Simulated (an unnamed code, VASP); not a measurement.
# TaN in two plane-wave programs

One calculation is typed for both programs; each brings its own data sets. How far apart do they land? The cell is taken from a series of runs on this material, whose earlier steps may have relaxed, scaled, displaced or heated it; both programs get it as it stands.

Program: the unnamed code. Level of theory: plane waves, with VASP 6.6.1 beside it; PBEsol. Results are calculated unless marked as measured.

### Step 1. Starting point

It takes space group P-62m (No. 189, hexagonal). The conventional cell has a = 5.144 Å, b = 5.144 Å, c = 2.983 Å, α = 90.00°, β = 90.00°, γ = 120.00°. Nearest to N lie 5 Ta at 2.03 to 2.17 Å. Ta has 6 N at 2.17 Å nearest. Nearest to Ta lie 3 N at 2.03 Å. Farther neighbours and most contacts between anions are not listed.

Structure file:

```cif
data_structure
_symmetry_space_group_name_H-M 'P 1'
_symmetry_Int_Tables_number 1
_cell_length_a 5.1438
_cell_length_b 5.1438
_cell_length_c 2.9829
_cell_angle_alpha 90.000
_cell_angle_beta 90.000
_cell_angle_gamma 120.000
_cell_volume 68.35
loop_
_atom_site_label
_atom_site_type_symbol
_atom_site_fract_x
_atom_site_fract_y
_atom_site_fract_z
_atom_site_occupancy
N1 N 0.39455 0.00000 0.00000 1
N2 N 0.60545 0.60545 0.00000 1
N3 N 0.00000 0.39455 0.00000 1
Ta4 Ta 0.33333 0.66667 0.50000 1
Ta5 Ta 0.66667 0.33333 0.50000 1
Ta6 Ta 0.00000 0.00000 0.00000 1
```

### Step 2. The unnamed code: zone-centre phonons, PBEsol

The unnamed code runs on its PAW soft_1 files.

Second derivatives magnify differences that forces hide, and they need a tight electronic threshold.

Contents of input.yaml:

```yaml
crystal:
  lattice:
    - [5.1438122749, 0.0, 0.0]
    - [-2.5719061375, 4.4546721024, 0.0]
    - [0.0, 0.0, 2.9829020402]
  atoms:
    - { symbol: "N", position: [0.3945549797, -3.5e-09, 0.0] }
    - { symbol: "N", position: [0.6054450249, 0.6054450249, 0.0] }
    - { symbol: "N", position: [-3.5e-09, 0.3945549797, 0.0] }
    - { symbol: Ta, position: [0.3333333318, 0.6666666636, 0.5] }
    - { symbol: Ta, position: [0.6666666636, 0.3333333318, 0.5] }
    - { symbol: Ta, position: [3.5e-09, 3.5e-09, 0.0] }
kpoints:
  mp_grid: { grid: [9, 9, 12] }
hamiltonian:
  xc: pbesol
  pseudopotentials: { kind: paw, paw: { folder: soft_1 }, xc_functional: pbe }
scf:
  occupations: { method: methfessel_paxton, width: 0.2 }
output:
  eigenvalues: true
phonons:
  method: dfpt
```

The run is started by

```
$ dft run input.yaml --threads 8 --pin off --max-ram 16384MiB --backend cpu --events-out ev --progress --plain --runs-dir out
```

Numbers of over 12 decimals in the logs are rounded to 6 here.

What it wrote:

```text
zone centre: on kpoints.mp_grid the ground state, and the responses unless they are solved on pairs of k-points, stand on 287 of the mesh's 972 k-points, reduced under 2 symmetry operations, with k and −k counted as one. Each operation leaves every solved displacement unchanged or reverses it
Engine: dft, aarch64-unknown-linux-gnu
Pseudopotentials: kind: paw
Pseudopotential: N, paw, valence charge 5, recommended cutoff 420 eV (normal), soft_1/N.paw
Pseudopotential: Ta, paw, valence charge 13, recommended cutoff 420 eV (normal), soft_1/Ta.paw
Functional definition: PBEsol
  exchange = pbesol_x
  correlation = pbesol_c
Crystal: 6 atoms, lattice volume = 68.350 Å³
Basis set: ecut = 420 eV, 1311 PW (Γ), exchange–correlation on 72×72×40 points (8 copies of the dense FFT grid, shifted against one another)
Bands: 33, of which v1, the nominal top of the filled ones, is band 27 counted from 1 (26 counted from 0)
Symmetry: 12 space group operations
k-points: 287 of 972 (irreducible under 2 space group operations, time reversal used)
Non-local potential: N, projectors of the file, l = 0: 2, l = 1: 2, l = 2: 1
Non-local potential: Ta, projectors of the file, l = 0: 3, l = 1: 2, l = 2: 2, l = 3: 1
PAW form: soft (Blöchl's): semilocal exchange-correlation on the pseudo side does not see the compensation charge
PAW frozen core: N, regenerated for the run's functional, and the local potential with it (the file was generated under x = pbe(κ = 0.804, μ = 0.219515), c = pbe(β = 0.066725))
PAW frozen core: Ta, regenerated for the run's functional, and the local potential with it (the file was generated under x = pbe(κ = 0.804, μ = 0.219515), c = pbe(β = 0.066725))
PAW one-centre angular grid: N, 110 points (default); XC on 64 Gauss nodes
PAW one-centre angular grid: Ta, 590 points (default); XC on 64 Gauss nodes
Initial density: superposition of atomic densities (chi_scale 0.1, normalization cell, long waves kept (reshape's long-wave potential 0.01 eV rms))
Initial wavefunctions: pseudopotential atomic-orbital guess
Functional: x = pbesol(κ = 0.804, μ = 0.123457), c = pbesol(β = 0.046)
SCF iter   1: F=—  HF=-30566.269631 eV  |F-HF|=—  |Δ(HF+E_count)|=         —  Δρ=6.30e-2  dr2=3.24e0  ethr=3.10e-3  ⟨swp⟩=4.6  Hψ=36821  notcnv=0
preconditioner: auto → Resta (q_TF=auto, 2.623 Å⁻¹)  ε∞=7.3  [insulator: Δε(μ)=0.130 eV  Ē_g=9.786 eV  σ=0.200 eV  W_gap=0.52  n_scr=26 (ndim 8)  ℏωp=24.6 eV  f_vac=0.000  D(μ)=0.30/eV (n_scr^D=0)  ε∞_Penn≈7.3]
SCF iter   2: F=—  HF=-30565.672063 eV  |F-HF|=—  |Δ(HF+E_count)|=   5.98e-1  S|Δr|=    0.00e0  Δρ=3.11e-2  dr2=3.11e-1  ethr=3.10e-3  ⟨swp⟩=2.0  Hψ=16916  notcnv=0  defer=248
preconditioner: auto → Kerker (q_TF=auto, 2.623 Å⁻¹)  [metal: Δε(μ)=0.123 eV  Ē_g=9.450 eV  σ=0.200 eV  W_gap=0.49  n_scr=26 (ndim 8)  ℏωp=24.6 eV  f_vac=0.000  D(μ)=0.24/eV (n_scr^D=0)]
SCF iter   3: F=—  HF=-30565.646469 eV  |F-HF|=—  |Δ(HF+E_count)|=   2.56e-2  S|Δr|=    0.00e0  Δρ=1.47e-2  dr2=7.95e-2  ethr=5.77e-4  ⟨swp⟩=1.0  Hψ=9222  notcnv=0  defer=248
SCF iter   4: F=—  HF=-30565.638558 eV  |F-HF|=—  |Δ(HF+E_count)|=   7.91e-3  S|Δr|=    0.00e0  Δρ=2.00e-3  dr2=2.93e-3  ethr=1.47e-4  ⟨swp⟩=2.4  Hψ=13827  notcnv=0  defer=248
SCF iter   5: F=—  HF=-30565.638101 eV  |F-HF|=—  |Δ(HF+E_count)|=   4.57e-4  S|Δr|=    0.00e0  Δρ=7.42e-4  dr2=3.98e-4  ethr=5.43e-6  ⟨swp⟩=2.4  Hψ=13213  notcnv=0  defer=248
SCF iter   6: F=—  HF=-30565.638006 eV  |F-HF|=—  |Δ(HF+E_count)|=   9.48e-5  S|Δr|=    0.00e0  Δρ=1.35e-4  dr2=1.54e-5  ethr=7.37e-7  ⟨swp⟩=2.0  Hψ=13199  notcnv=0  defer=248
SCF iter   7: F=—  HF=-30565.638002 eV  |F-HF|=—  |Δ(HF+E_count)|=   4.32e-6  S|Δr|=    0.00e0  Δρ=2.25e-5  dr2=3.46e-7  ethr=2.85e-8  ⟨swp⟩=2.0  Hψ=13404  notcnv=0  defer=248
SCF iter   8: F=—  HF=-30565.638007 eV  |F-HF|=—  |Δ(HF+E_count)|=   4.76e-6  S|Δr|=    0.00e0  Δρ=4.39e-6  dr2=1.39e-8  ethr=6.40e-10  ⟨swp⟩=2.0  Hψ=13204  notcnv=0  defer=249
SCF iter   9: F=—  HF=-30565.638007 eV  |F-HF|=—  |Δ(HF+E_count)|=   2.15e-9  S|Δr|=    0.00e0  Δρ=8.27e-7  dr2=4.59e-10  ethr=2.58e-11  ⟨swp⟩=2.0  Hψ=13220  notcnv=0  defer=249
SCF iter  10: F=-30565.638007 eV  HF=-30565.638007 eV  |F-HF|=3.64e-12  |Δ(HF+E_count)|=  3.27e-11  S|Δr|=    0.00e0  Δρ=1.28e-7  dr2=5.05e-12  ethr=1.00e-12  ⟨swp⟩=9.1  Hψ=51954  notcnv=0
the search or the solves at the SCF's close seem to have found levels that the self-consistency loop had missed (the run counts 1). By its estimate they hold under 1e-12 electrons; where the run keeps them, the occupations were computed again with them
SCF 1 converged in 10 iterations: F = -30565.638007 eV  dr2 = 5.05e-12
  greatest PAW one-centre occupation: 0.999 electrons in one spin orbital (limit 2), on the Ta atom at site 4 (counted from 0), in its partial waves of l = 0
DFPT response loops at Γ: preconditioner auto → Kerker (q_TF=auto, 2.623 Å⁻¹) (partly filled bands, converged f_vac=0.000); β = 1.00, the filter's whole step (`scf.mixing.beta` (0.50) is not read by the response loops under this deck's `scf.mixing.preconditioner`; to damp them name `kerker` or `kerker_dos`, under which they read `scf.mixing.beta`, and type it under 1.00, their step now; both keys bind the ground state too); Broyden in place of MSR1
SCF converged after 10 iterations
Stability not checked: this state was not tested for a lower state beside it, because cold or Methfessel-Paxton smearing, or corrected tetrahedra, fill the levels in a way that the test cannot read (fill_not_monotonic; see scf.lower_state_search)
Free energy (F): -30565.638007 eV
Harris-Foulkes:  -30565.638007 eV  (|F-HF|=3.64e-12)
Internal energy: -30565.642457 eV  (E = F + TS)
E sigma→0 (E₀):  -30565.639119 eV
Entropy (-TS):   0.004450 eV (0.742 meV/atom)
Fermi energy:    19.403408 eV
--- Per-component energies (eV) ---
  E_band       = -234.927111
  E_kinetic    = 1565.835416
  E_local      = -1995.140269  (includes V_loc(G=0)·N_el)
  E_nonlocal   = 79.910989
  E_hartree    = 709.013606
  E_xc         = -1134.626781
  E_vxc        = -927.449090  (∫ρ·V_xc dr)
  E_paw        = -24914.023400  (= ΣΔE_a)
  E_vpaw       = -376.114198  (= ΣTr[D̂ρ^β])
  E_aug_tail   = 0.002820  (compensation charges beyond the density's cutoff)
  E_ewald      = -4877.340273
  E_core_change = 0.725435  (= ΣΔE_core)
  E_smearing   = 0.004450  (= −TS)
  E_closure    = 0.000000  (closes the sum)
  Σ components = -30565.638007   (vs F -30565.638007, Δ=0.00e0)
--- Band table (eV; the first three rows and the last of 287) ---
  k-point 0: bands = [... 23 lower, 15.0899, 15.8314, 17.7232, 18.5269, 18.5269, 19.6243, 19.6243, 21.0670, ... 2 higher]
  k-point 1: bands = [... 23 lower, 14.6255, 16.1896, 18.0182, 18.1046, 18.1046, 20.1594, 20.1594, 21.1223, ... 2 higher]
  k-point 2: bands = [... 23 lower, 14.3683, 16.9287, 17.6499, 17.6499, 18.7477, 20.7558, 20.7558, 21.1658, ... 2 higher]
  k-point 286: bands = [... 23 lower, 15.4822, 16.1822, 17.1610, 18.4157, 20.5198, 20.9999, 22.0191, 22.2703, ... 2 higher]
--- Phonons (Γ-DFPT): 7 representative perturbations + reference, on 287 of 972 k-points (Σ response iterations 22) ---
  k mesh reduced under 2 symmetry operations, with k and −k counted as one. Each operation leaves every solved displacement unchanged or reverses it
  ASR residual: 4.951e-5 → 0.000e0 eV/Å²; symmetrization residual: 2.786e-6 eV/Å²
  ASR residual per site (eV/Å²): 4.12e-5 3.92e-5 3.92e-5 3.30e-5 3.30e-5 4.95e-5
  Γ frequencies (cm⁻¹): 0.00 0.00 0.00 144.84 178.62 190.16 190.16 227.47 227.47 549.06 549.06 556.46 572.75 572.75 627.65 659.15 659.15 694.57
  non-analytic LO–TO correction: not included (Born effective charges unavailable; polar crystals: no LO–TO splitting at Γ)
```

Run time: 63 s. Hardware: 8 threads of Arm Neoverse V2, shared host; peak memory 2.2 GiB.

Reading the cycles: dr2 is the Hartree energy of the density residual (eV), the measure of convergence; HF is the Harris–Foulkes estimate of the energy, which meets the free energy F at convergence.

[end of part 1 of 3]

[Lines on the potential files, build, host, timing and source positions are cut from VASP's logs without a mark.]

[Logs are printed without paths, hosts, clocks, repeated set-up lines and the standing remarks that a program may print on its own settings, such as how far it seeks lower states.]

[Hosts, paths, dates, database ids (printed as entryN), source tags and the programs' standing remarks are cut or masked in the printed files.]

[VASP runs that did not converge can be left out without a line of their own.]
